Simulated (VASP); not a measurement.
# YHSe (strained database structure): one PBE single-point calculation in two programs

```xyz
3
Lattice="3.8389 -0.0255 0.0000 -1.9416 3.3374 0.0000 0.0000 0.0000 3.9188" Properties=species:S:1:pos:R:3 pbc="T T T"
Y     0.0003    0.0001    0.0000
H    -0.0166    2.2163    0.0000
Se    1.9136    1.0955    1.9594
```

The two codes use different PAW datasets and cutoffs. VASP's cell holds 18 valence electrons and the unnamed code's 28. The unnamed code's stress includes a Pulay correction; VASP's doesn't.

Cutoffs: 520 eV in VASP, 420 eV in the unnamed code. k meshes: 12×12×6 and 12×12×6.

|  | VASP | unnamed code |
| --- | --- | --- |
| gap between bands v and c | 1.55 eV | 1.56 eV |
| least direct gap | 1.85 eV | 1.86 eV |
| pressure | 0.2 GPa | 0.2 GPa |

Band v is the last that the valence electrons fill when counted band by band, and c is the next. Levels in eV from the top of v, the unnamed code:

| point | v−1 | v | c | c+1 |
| --- | --- | --- | --- | --- |
| Γ | -1.48 | -1.39 | 1.56 | 3.84 |
| M | -2.07 | -1.40 | 2.85 | 3.41 |
| K | -2.25 | -0.68 | 2.22 | 2.88 |
| A | -1.01 | 0.00 | 1.86 | 1.99 |
| L | -3.07 | -2.25 | 3.71 | 4.96 |
| H | -3.00 | -2.40 | 4.15 | 4.42 |

VASP:

| point | v−1 | v | c | c+1 |
| --- | --- | --- | --- | --- |
| Γ | -1.48 | -1.40 | 1.55 | 3.84 |
| M | -2.08 | -1.40 | 2.84 | 3.41 |
| K | -2.25 | -0.68 | 2.21 | 2.88 |
| A | -1.01 | 0.00 | 1.85 | 1.98 |
| L | -3.07 | -2.25 | 3.71 | 4.95 |
| H | -3.01 | -2.41 | 4.12 | 4.42 |

The PBE single point behind this (3 atoms in its input) took 3.9 min of wall time on one MPI rank of Intel Xeon Platinum 8488C. Command: `mpirun -np 1 vasp_std`. The host was shared, so the time is rough.
